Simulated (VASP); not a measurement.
# YCo2 (Fd-3m) in VASP: a series of runs

Aim: see how the results for YCo2 move with the level of theory and the settings. Levels: PBEsol, r2SCAN. Tasks: single point.

Program: VASP 6.6.1. These are calculated values, not measurements. Logs are shortened: lines on timing, memory, paths and dates and some standing lists are left out, and cuts for length are marked.

## 1. The cell of the first run

It takes space group Fd-3m (No. 227, cubic). Conventional cell: a = 7.006 Å, b = 7.006 Å, c = 7.006 Å, α = 90.00°, β = 90.00°, γ = 90.00°. Y (site symmetry -43m) has 12 Co at 2.90 Å and 4 Y at 3.03 Å within 3.8 Å. Within 3.3 Å of Co (site symmetry -3m) lie 6 Co at 2.48 Å and 6 Y at 2.90 Å.

## 2. Single point, PBEsol

The input, INCAR:

```
SYSTEM = YCo2
PREC = Accurate
ENCUT = 520
EDIFF = 1E-6
ISMEAR = -1
SIGMA = 0.1
LREAL = .False.
LASPH = .True.
NELM = 100
ALGO = Normal
ISIF = 2
LWAVE = .False.
LCHARG = .True.
GGA = PS
LELF = .True.
LVHAR = .True.
NBANDS = 38
```

The input, KPOINTS:

```
Automatic mesh
0
Gamma
  4 4 4
  0 0 0
```

The input, POSCAR:

```
YCo2
1.0
    0.0000000000      3.5030095776      3.5030095776
    3.5030095776      0.0000000000      3.5030095776
    3.5030095776      3.5030095776      0.0000000000
Y Co
2 4
Direct
    0.0000000000      0.0000000000      0.0000000000
    0.2500000000      0.2500000000      0.2500000000
    0.6250000000      0.6250000000      0.6250000000
    0.1250000000      0.6250000000      0.6250000000
    0.6250000000      0.6250000000      0.1250000000
    0.6250000000      0.1250000000      0.6250000000
```

Potentials or basis: VASP PAW PBE potentials, release 64 (Y_sv, Co).

Launch:

```
$ cat potpaw_PBE.64/Y_sv/POTCAR potpaw_PBE.64/Co/POTCAR > POTCAR
$ mpirun -np 1 vasp_std > vasp.out
```

OUTCAR:

```text
SYSTEM = YCo2
   PREC = Accurate
   ENCUT = 520
   EDIFF = 1E-6
   ISMEAR = -1
   LREAL = .False.
   LASPH = .True.
   NELM = 100
   ISIF = 2
   GGA = PS

 ion  position               nearest neighbor table
   1  0.000  0.000  0.000-   3 2.90   5 2.90   6 2.90   3 2.90   4 2.90   5 2.90   3 2.90   4 2.90
                             6 2.90   4 2.90   5 2.90   6 2.90   2 3.03   2 3.03   2 3.03   2 3.03
   2  0.250  0.250  0.250-   4 2.90   5 2.90   6 2.90   3 2.90   4 2.90   6 2.90   3 2.90   4 2.90
                             5 2.90   3 2.90   5 2.90   6 2.90   1 3.03   1 3.03   1 3.03   1 3.03
   3  0.625  0.625  0.625-   4 2.48   5 2.48   6 2.48   5 2.48   6 2.48   4 2.48   1 2.90   2 2.90
                             1 2.90   2 2.90   1 2.90   2 2.90
   4  0.125  0.625  0.625-   3 2.48   5 2.48   6 2.48   3 2.48   5 2.48   6 2.48   2 2.90   1 2.90
                             1 2.90   2 2.90   2 2.90   1 2.90
   5  0.625  0.625  0.125-   3 2.48   3 2.48   4 2.48   6 2.48   6 2.48   4 2.48   1 2.90   2 2.90
                             1 2.90   2 2.90   1 2.90   2 2.90
   6  0.625  0.125  0.625-   3 2.48   5 2.48   3 2.48   4 2.48   5 2.48   4 2.48   2 2.90   1 2.90
                             2 2.90   2 2.90   1 2.90   1 2.90

  LATTYP: Found a face centered cubic cell.
 ALAT       =     7.0060191552

  Lattice vectors:

 A1 = (   0.0000000000,   3.5030095776,   3.5030095776)
 A2 = (   3.5030095776,   0.0000000000,   3.5030095776)
 A3 = (   3.5030095776,   3.5030095776,   0.0000000000)

Analysis of symmetry for initial positions (statically):
=====================================================================
 Subroutine PRICEL returns:
 Original cell was already a primitive cell.

 Routine SETGRP: Setting up the symmetry group for a
 face centered cubic supercell.

 Subroutine GETGRP returns: Found 48 space group operations
 (whereof 24 operations were pure point group operations)
 out of a pool of 48 trial point group operations.

The static configuration has the point symmetry T_d .
 The point group associated with its full space group is O_h .

Analysis of symmetry for dynamics (positions and initial velocities):
=====================================================================
 Subroutine PRICEL returns:
 Original cell was already a primitive cell.

 Routine SETGRP: Setting up the symmetry group for a
 face centered cubic supercell.

 Subroutine GETGRP returns: Found 48 space group operations
 (whereof 24 operations were pure point group operations)
 out of a pool of 48 trial point group operations.

The dynamic configuration has the point symmetry T_d .
 The point group associated with its full space group is O_h .
[... 88 lines left out ...]
   ENCUT  =  520.0 eV  38.22 Ry    6.18 a.u.   9.21  9.21  9.21*2*pi/ulx,y,z
   NELM   =    100;   NELMIN=  2; NELMDL= -5     # of ELM steps
   EDIFF  = 0.1E-05   stopping-criterion for ELM
   LREAL  =      F    real-space projection
[... 7 lines left out ...]
   TEBEG  =    0.0;   TEEND  =   0.0 temperature during run
   PSTRESS=    0.0 pullay stress
   NELECT =      58.0000    total number of electrons
   NUPDOWN=      -1.0000    fix difference up-down
   EMIN   =  10.00;   EMAX   =-10.00  energy-range for DOS
   EFERMI =   0.00;   METHOD = LEGACY
   ISMEAR =    -1;   SIGMA  =   0.10  broadening in eV -4-tet -1-fermi 0-gaus
   EFERMI_NEDOS =   21; number of points for ismear=-14 and -15
   IALGO  =     38    algorithm
   IMIX   =      4    mixing-type and parameters
     AMIX     =   0.40;   BMIX     =  1.00
     AMIX_MAG =   1.60;   BMIX_MAG =  1.00
  volume/ion in A,a.u.               =      14.33        96.69
  Fermi-wavevector in a.u.,A,eV,Ry     =   1.435818  2.713303 28.049422  2.061574
  Thomas-Fermi vector in A             =   2.555075
   LORBIT       =      0    0 simple, 1 ext, 2 COOP (PROOUT), +10 PAW based schemes
   GGA     = PS    functional components
   LHFCALC =     F    Hartree Fock is set to
   AEXX    =    0.0000 exact exchange contribution
   IVDW    =     0    specifies the selected vdW correction
   LEPSILON=     F    determine dielectric tensor
   LRPA    =     F    only Hartree local field effects (RPA)
 non-spin polarized calculation
  energy-cutoff  :      520.00
  volume of cell :       85.97
 maximum number of plane-waves:      2332
 NGX is ok and might be reduce to    40
   NGX = 19   NGY = 19   NGZ = 19

 number of electron      57.9999981 magnetization

 Free energy of the ion-electron system (eV)
  ---------------------------------------------------
  ext. energy  EPLUGINS =         0.00000000
  ---------------------------------------------------
  free energy    TOTEN  =       -45.86556443 eV

  energy without entropy =      -45.60186597  energy(sigma->0) =      -45.73371520

 E-fermi :   7.4599     XC(G=0): -12.5120

 val. band max:        7.4548752587   @ k =   0.2500   0.2500   0.0000
 cond. band min:       7.5297070061   @ k =   0.2500   0.2500   0.0000
 fundamental gap:      0.0748317474
 Fermi energy:         7.4598527465

 k-point     1 :       0.0000    0.0000    0.0000
  band No.  band energies     occupation
      1     -34.2162      2.00000
      2     -33.9018      2.00000
      3     -14.5850      2.00000
      4     -14.5850      2.00000
      5     -14.5850      2.00000
      6     -13.9275      2.00000
[... 317 lines left out ...]
     37      11.1315      0.00000
     38      11.1315      0.00000

------------------------ aborting loop because EDIFF is reached ----------------------------------------

  FORCE on cell =-STRESS in cart. coord.  units (eV):
  Direction    XX          YY          ZZ          XY          YZ          ZX
  --------------------------------------------------------------------------------------
  -------------------------------------------------------------------------------------
  Total       -0.1940623     -0.1940623     -0.1940623      0.0000000      0.0000000      0.0000000
  in kB       -3.6165784     -3.6165784     -3.6165784      0.0000000      0.0000000      0.0000000
  external PRESSURE =      -3.6165784 kB  Pullay stress =       0.0000000 kB

 VOLUME and BASIS-vectors are now :
 -----------------------------------------------------------------------------
  energy-cutoff  :      520.00
  volume of cell :       85.97
      direct lattice vectors                 reciprocal lattice vectors
     0.000000000  3.503009578  3.503009578    -0.142734408  0.142734408  0.142734408
     3.503009578  0.000000000  3.503009578     0.142734408 -0.142734408  0.142734408
     3.503009578  3.503009578  0.000000000     0.142734408  0.142734408 -0.142734408

 POSITION                                       TOTAL-FORCE (eV/Angst)
 -----------------------------------------------------------------------------------
      0.00000      0.00000      0.00000         0.000000      0.000000      0.000000
      1.75150      1.75150      1.75150        -0.000000     -0.000000     -0.000000
      4.37876      4.37876      4.37876        -0.000000     -0.000000     -0.000000
      4.37876      2.62726      2.62726        -0.000000     -0.000000     -0.000000
      2.62726      2.62726      4.37876        -0.000000     -0.000000     -0.000000
      2.62726      4.37876      2.62726        -0.000000     -0.000000     -0.000000
 -----------------------------------------------------------------------------------
    total drift:                                0.000000      0.000000      0.000000

  FREE ENERGIE OF THE ION-ELECTRON SYSTEM (eV)
  ---------------------------------------------------
  free  energy   TOTEN  =       -45.8655644340 eV

  energy  without entropy=      -45.6018659697  energy(sigma->0) =      -45.73371520
```

OSZICAR:

```text
N       E                     dE             d eps       ncg     rms          rms(c)
DAV:   1     0.478429295566E+03    0.47843E+03   -0.26270E+04   608   0.183E+03
DAV:   2    -0.639266216764E+01   -0.48482E+03   -0.46955E+03   608   0.437E+02
DAV:   3    -0.490131861845E+02   -0.42621E+02   -0.39079E+02   792   0.136E+02
DAV:   4    -0.531716126385E+02   -0.41584E+01   -0.40860E+01  1014   0.316E+01
DAV:   5    -0.532495098178E+02   -0.77897E-01   -0.77840E-01   888   0.470E+00    0.840E+01
DAV:   6    -0.744684841744E+02   -0.21219E+02   -0.18733E+02   752   0.144E+02    0.490E+01
DAV:   7    -0.482843067737E+02    0.26184E+02   -0.22506E+02   782   0.104E+02    0.398E+01
DAV:   8    -0.458577767526E+02    0.24265E+01   -0.14135E+01   704   0.326E+01    0.133E+01
DAV:   9    -0.458845270080E+02   -0.26750E-01   -0.56571E-01   852   0.467E+00    0.121E+01
DAV:  10    -0.458837356212E+02    0.79139E-03   -0.23533E-01   728   0.475E+00    0.457E+00
DAV:  11    -0.458683452691E+02    0.15390E-01   -0.33573E-02   810   0.134E+00    0.128E+00
DAV:  12    -0.458665694263E+02    0.17758E-02   -0.55679E-03   892   0.345E-01    0.758E-01
DAV:  13    -0.458658523962E+02    0.71703E-03   -0.63454E-04   888   0.212E-01    0.463E-01
DAV:  14    -0.458655699549E+02    0.28244E-03   -0.55662E-04   860   0.143E-01    0.131E-01
DAV:  15    -0.458655842673E+02   -0.14312E-04   -0.72332E-05   730   0.559E-02    0.959E-02
DAV:  16    -0.458655651381E+02    0.19129E-04   -0.24501E-05   860   0.441E-02    0.207E-02
DAV:  17    -0.458655644340E+02    0.70411E-06   -0.47555E-06   638   0.100E-02
   1 F= -.45865564E+02 E0= -.45733715E+02  d E =-.263698E+00
```

It took 34 s on 1 thread of Intel Xeon 6975P-C (Granite Rapids), shared host; peak memory 0.25 GiB.

Results:

| Quantity | Value |
| --- | --- |
| Free energy | -45.8656 eV |
| Pressure | -0.4 GPa |
| Band gap on the k mesh | zero (bands 29 and 30 overlap by 0.58 eV) |

Caveat: the k points lie up to 0.39 Å⁻¹ apart, too coarse for converged energies and pressures of a metal; the PAW data sets were made with another functional, which shifts forces and pressure a little; the run has no spin polarisation.

## 3. Single point, r2SCAN

This run uses another cell than the first one, of 14.60 Å³/atom.

Changes to POSCAR since step 2:

```diff
@@ -2,5 +2,5 @@
 1.0
-    0.0000000000      3.5030095776      3.5030095776
-    3.5030095776      0.0000000000      3.5030095776
-    3.5030095776      3.5030095776      0.0000000000
+    0.0000000000      3.5250095986      3.5250095986
+    3.5250095986      0.0000000000      3.5250095986
+    3.5250095986      3.5250095986      0.0000000000
 Y Co
```

The input, INCAR.step1:

```
SYSTEM = YCo2
PREC = Accurate
ENCUT = 520
ISMEAR = 0
SIGMA = 0.001
LREAL = .FALSE.
LASPH = .TRUE.
NELM = 100
NBANDS = 38
GGA = PE
ALGO = Normal
EDIFF = 1E-4
LWAVE = .TRUE.
LCHARG = .FALSE.
```

The input, INCAR.step2:

```
SYSTEM = YCo2
PREC = Accurate
ENCUT = 520
EDIFF = 1E-6
ISMEAR = 0
SIGMA = 0.001
LREAL = .FALSE.
LASPH = .TRUE.
NELM = 100
ALGO = Normal
ISIF = 2
LWAVE = .FALSE.
LCHARG = .FALSE.
METAGGA = R2SCAN
LMIXTAU = .TRUE.
NBANDS = 38
ISTART = 1
```

The input, KPOINTS:

```
regular mesh
0
G
  4 4 4
  0 0 0
```

Potentials or basis: VASP PAW PBE potentials, release 64 (Y_sv, Co).

Launch:

```
$ cat potpaw_PBE.64/Y_sv/POTCAR potpaw_PBE.64/Co/POTCAR > POTCAR
$ cp INCAR.step1 INCAR
$ mpirun -np 1 vasp_std > vasp.out
$ cp INCAR.step2 INCAR
$ mpirun -np 1 vasp_std > vasp.out
```

OUTCAR:

```text
SYSTEM = YCo2
   PREC = Accurate
   ENCUT = 520
   EDIFF = 1E-6
   ISMEAR = 0
   LREAL = .FALSE.
   LASPH = .TRUE.
   NELM = 100
   ISIF = 2
   METAGGA = R2SCAN
   ISTART = 1

 ion  position               nearest neighbor table
   1  0.000  0.000  0.000-   3 2.92   5 2.92   6 2.92   3 2.92   4 2.92   5 2.92   3 2.92   4 2.92
                             6 2.92   4 2.92   5 2.92   6 2.92   2 3.05   2 3.05   2 3.05   2 3.05
   2  0.250  0.250  0.250-   4 2.92   5 2.92   6 2.92   3 2.92   4 2.92   6 2.92   3 2.92   4 2.92
                             5 2.92   3 2.92   5 2.92   6 2.92   1 3.05   1 3.05   1 3.05   1 3.05
   3  0.625  0.625  0.625-   4 2.49   5 2.49   6 2.49   5 2.49   6 2.49   4 2.49   1 2.92   2 2.92
                             1 2.92   2 2.92   1 2.92   2 2.92
   4  0.125  0.625  0.625-   3 2.49   5 2.49   6 2.49   3 2.49   5 2.49   6 2.49   2 2.92   1 2.92
                             1 2.92   2 2.92   2 2.92   1 2.92
   5  0.625  0.625  0.125-   3 2.49   3 2.49   4 2.49   6 2.49   6 2.49   4 2.49   1 2.92   2 2.92
                             1 2.92   2 2.92   1 2.92   2 2.92
   6  0.625  0.125  0.625-   3 2.49   5 2.49   3 2.49   4 2.49   5 2.49   4 2.49   2 2.92   1 2.92
                             2 2.92   2 2.92   1 2.92   1 2.92

  LATTYP: Found a face centered cubic cell.
 ALAT       =     7.0500191972

  Lattice vectors:

 A1 = (   0.0000000000,   3.5250095986,   3.5250095986)
 A2 = (   3.5250095986,   0.0000000000,   3.5250095986)
 A3 = (   3.5250095986,   3.5250095986,   0.0000000000)

Analysis of symmetry for initial positions (statically):
=====================================================================
 Subroutine PRICEL returns:
 Original cell was already a primitive cell.

 Routine SETGRP: Setting up the symmetry group for a
 face centered cubic supercell.

 Subroutine GETGRP returns: Found 48 space group operations
 (whereof 24 operations were pure point group operations)
 out of a pool of 48 trial point group operations.

The static configuration has the point symmetry T_d .
 The point group associated with its full space group is O_h .

Analysis of symmetry for dynamics (positions and initial velocities):
=====================================================================
[... 129 lines left out ...]
   AEXX    =    0.0000 exact exchange contribution
   IVDW    =     0    specifies the selected vdW correction
   LEPSILON=     F    determine dielectric tensor
   LRPA    =     F    only Hartree local field effects (RPA)
 non-spin polarized calculation
 Gauss-broadening in eV      SIGMA  =   0.00
  energy-cutoff  :      520.00
  volume of cell :       87.60
 maximum number of plane-waves:      2397
 NGX is ok and might be reduce to    40
   NGX = 19   NGY = 19   NGZ = 19

 number of electron      57.9999992 magnetization

 Free energy of the ion-electron system (eV)
  ---------------------------------------------------
  ext. energy  EPLUGINS =         0.00000000
  ---------------------------------------------------
  free energy    TOTEN  =       -93.16634631 eV

  energy without entropy =      -93.16624990  energy(sigma->0) =      -93.16629811

 E-fermi :   7.3662     XC(G=0): -13.2218

 val. band max:        7.3432938952   @ k =   0.2500   0.2500   0.0000
 cond. band min:       7.3664787571   @ k =  -0.2500   0.5000   0.2500
 fundamental gap:      0.0231848619
 Fermi energy:         7.3661802762

 k-point     1 :       0.0000    0.0000    0.0000
  band No.  band energies     occupation
      1     -35.9970      2.00000
      2     -35.6993      2.00000
      3     -15.6633      2.00000
      4     -15.6633      2.00000
      5     -15.6633      2.00000
      6     -15.0493      2.00000
[... 317 lines left out ...]
     37      11.1271      0.00000
     38      11.1271      0.00000

------------------------ aborting loop because EDIFF is reached ----------------------------------------

  FORCE on cell =-STRESS in cart. coord.  units (eV):
  Direction    XX          YY          ZZ          XY          YZ          ZX
  --------------------------------------------------------------------------------------
  -------------------------------------------------------------------------------------
  Total        0.0686681      0.0686681      0.0686681      0.0000000      0.0000000     -0.0000000
  in kB        1.2558985      1.2558985      1.2558985      0.0000000      0.0000000     -0.0000000
  external PRESSURE =       1.2558985 kB  Pullay stress =       0.0000000 kB

 VOLUME and BASIS-vectors are now :
 -----------------------------------------------------------------------------
  energy-cutoff  :      520.00
  volume of cell :       87.60
      direct lattice vectors                 reciprocal lattice vectors
     0.000000000  3.525009599  3.525009599    -0.141843585  0.141843585  0.141843585
     3.525009599  0.000000000  3.525009599     0.141843585 -0.141843585  0.141843585
     3.525009599  3.525009599  0.000000000     0.141843585  0.141843585 -0.141843585

 POSITION                                       TOTAL-FORCE (eV/Angst)
 -----------------------------------------------------------------------------------
      0.00000      0.00000      0.00000         0.000000      0.000000     -0.000000
      1.76250      1.76250      1.76250        -0.000000     -0.000000      0.000000
      4.40626      4.40626      4.40626        -0.000000      0.000000     -0.000000
      4.40626      2.64376      2.64376        -0.000000      0.000000     -0.000000
      2.64376      2.64376      4.40626        -0.000000      0.000000     -0.000000
      2.64376      4.40626      2.64376        -0.000000      0.000000     -0.000000
 -----------------------------------------------------------------------------------
    total drift:                                0.000000      0.000000      0.000000

  FREE ENERGIE OF THE ION-ELECTRON SYSTEM (eV)
  ---------------------------------------------------
  free  energy   TOTEN  =       -93.1663463130 eV

  energy  without entropy=      -93.1662499027  energy(sigma->0) =      -93.16629811
```

OUTCAR.step1:

```text
SYSTEM = YCo2
   PREC = Accurate
   ENCUT = 520
   ISMEAR = 0
   LREAL = .FALSE.
   LASPH = .TRUE.
   NELM = 100
[... 553 lines left out ...]
      4.40626      2.64376      2.64376         0.000000     -0.000000      0.000000
      2.64376      2.64376      4.40626         0.000000     -0.000000      0.000000
      2.64376      4.40626      2.64376         0.000000     -0.000000      0.000000
 -----------------------------------------------------------------------------------
    total drift:                                0.000000      0.000000      0.000000

  FREE ENERGIE OF THE ION-ELECTRON SYSTEM (eV)
  ---------------------------------------------------
  free  energy   TOTEN  =       -41.9753699020 eV

  energy  without entropy=      -41.9752733387  energy(sigma->0) =      -41.97532162
```

OSZICAR.step1:

```text
N       E                     dE             d eps       ncg     rms          rms(c)
DAV:   1     0.493114865757E+03    0.49311E+03   -0.26032E+04   608   0.183E+03
DAV:   2    -0.799329725823E+00   -0.49391E+03   -0.47890E+03   608   0.434E+02
DAV:   3    -0.432834497924E+02   -0.42484E+02   -0.38907E+02   758   0.138E+02
DAV:   4    -0.479698211551E+02   -0.46864E+01   -0.46247E+01  1014   0.334E+01
DAV:   5    -0.480592738879E+02   -0.89453E-01   -0.89432E-01   858   0.496E+00    0.777E+01
DAV:   6    -0.652559354610E+02   -0.17197E+02   -0.14914E+02   784   0.127E+02    0.435E+01
DAV:   7    -0.447808420731E+02    0.20475E+02   -0.19861E+02   798   0.981E+01    0.428E+01
DAV:   8    -0.420172916158E+02    0.27636E+01   -0.15687E+01   696   0.357E+01    0.905E+00
DAV:   9    -0.420211670486E+02   -0.38754E-02   -0.59122E-01   794   0.478E+00    0.848E+00
DAV:  10    -0.419910636711E+02    0.30103E-01   -0.70691E-02   842   0.141E+00    0.654E+00
DAV:  11    -0.419799272385E+02    0.11136E-01   -0.41812E-02   628   0.141E+00    0.295E+00
DAV:  12    -0.419755329192E+02    0.43943E-02   -0.15183E-02   826   0.632E-01    0.127E+00
DAV:  13    -0.419752977774E+02    0.23514E-03   -0.27728E-03   908   0.308E-01    0.669E-01
DAV:  14    -0.419753699020E+02   -0.72125E-04   -0.25331E-04   424   0.125E-01
   1 F= -.41975370E+02 E0= -.41975322E+02  d E =-.965633E-04
```

It took 1.9 min on 1 thread of Intel Xeon 6975P-C (Granite Rapids), shared host; peak memory 0.27 GiB.

What came out:

| Quantity | Value |
| --- | --- |
| Free energy | -93.1663 eV |
| Pressure | 0.1 GPa |
| Band gap on the k mesh | zero (bands 29 and 30 overlap by 0.47 eV) |

Caveat: the k points lie up to 0.39 Å⁻¹ apart; the PAW data sets were made with another functional, which shifts forces and pressure a little; the run has no spin polarisation. Spin polarisation is off, so any magnetic state and its effect on volume and gap are missing.

[end of part 1 of 2]

The gap in the log of VASP goes by the Fermi energy; the results here count the filled bands.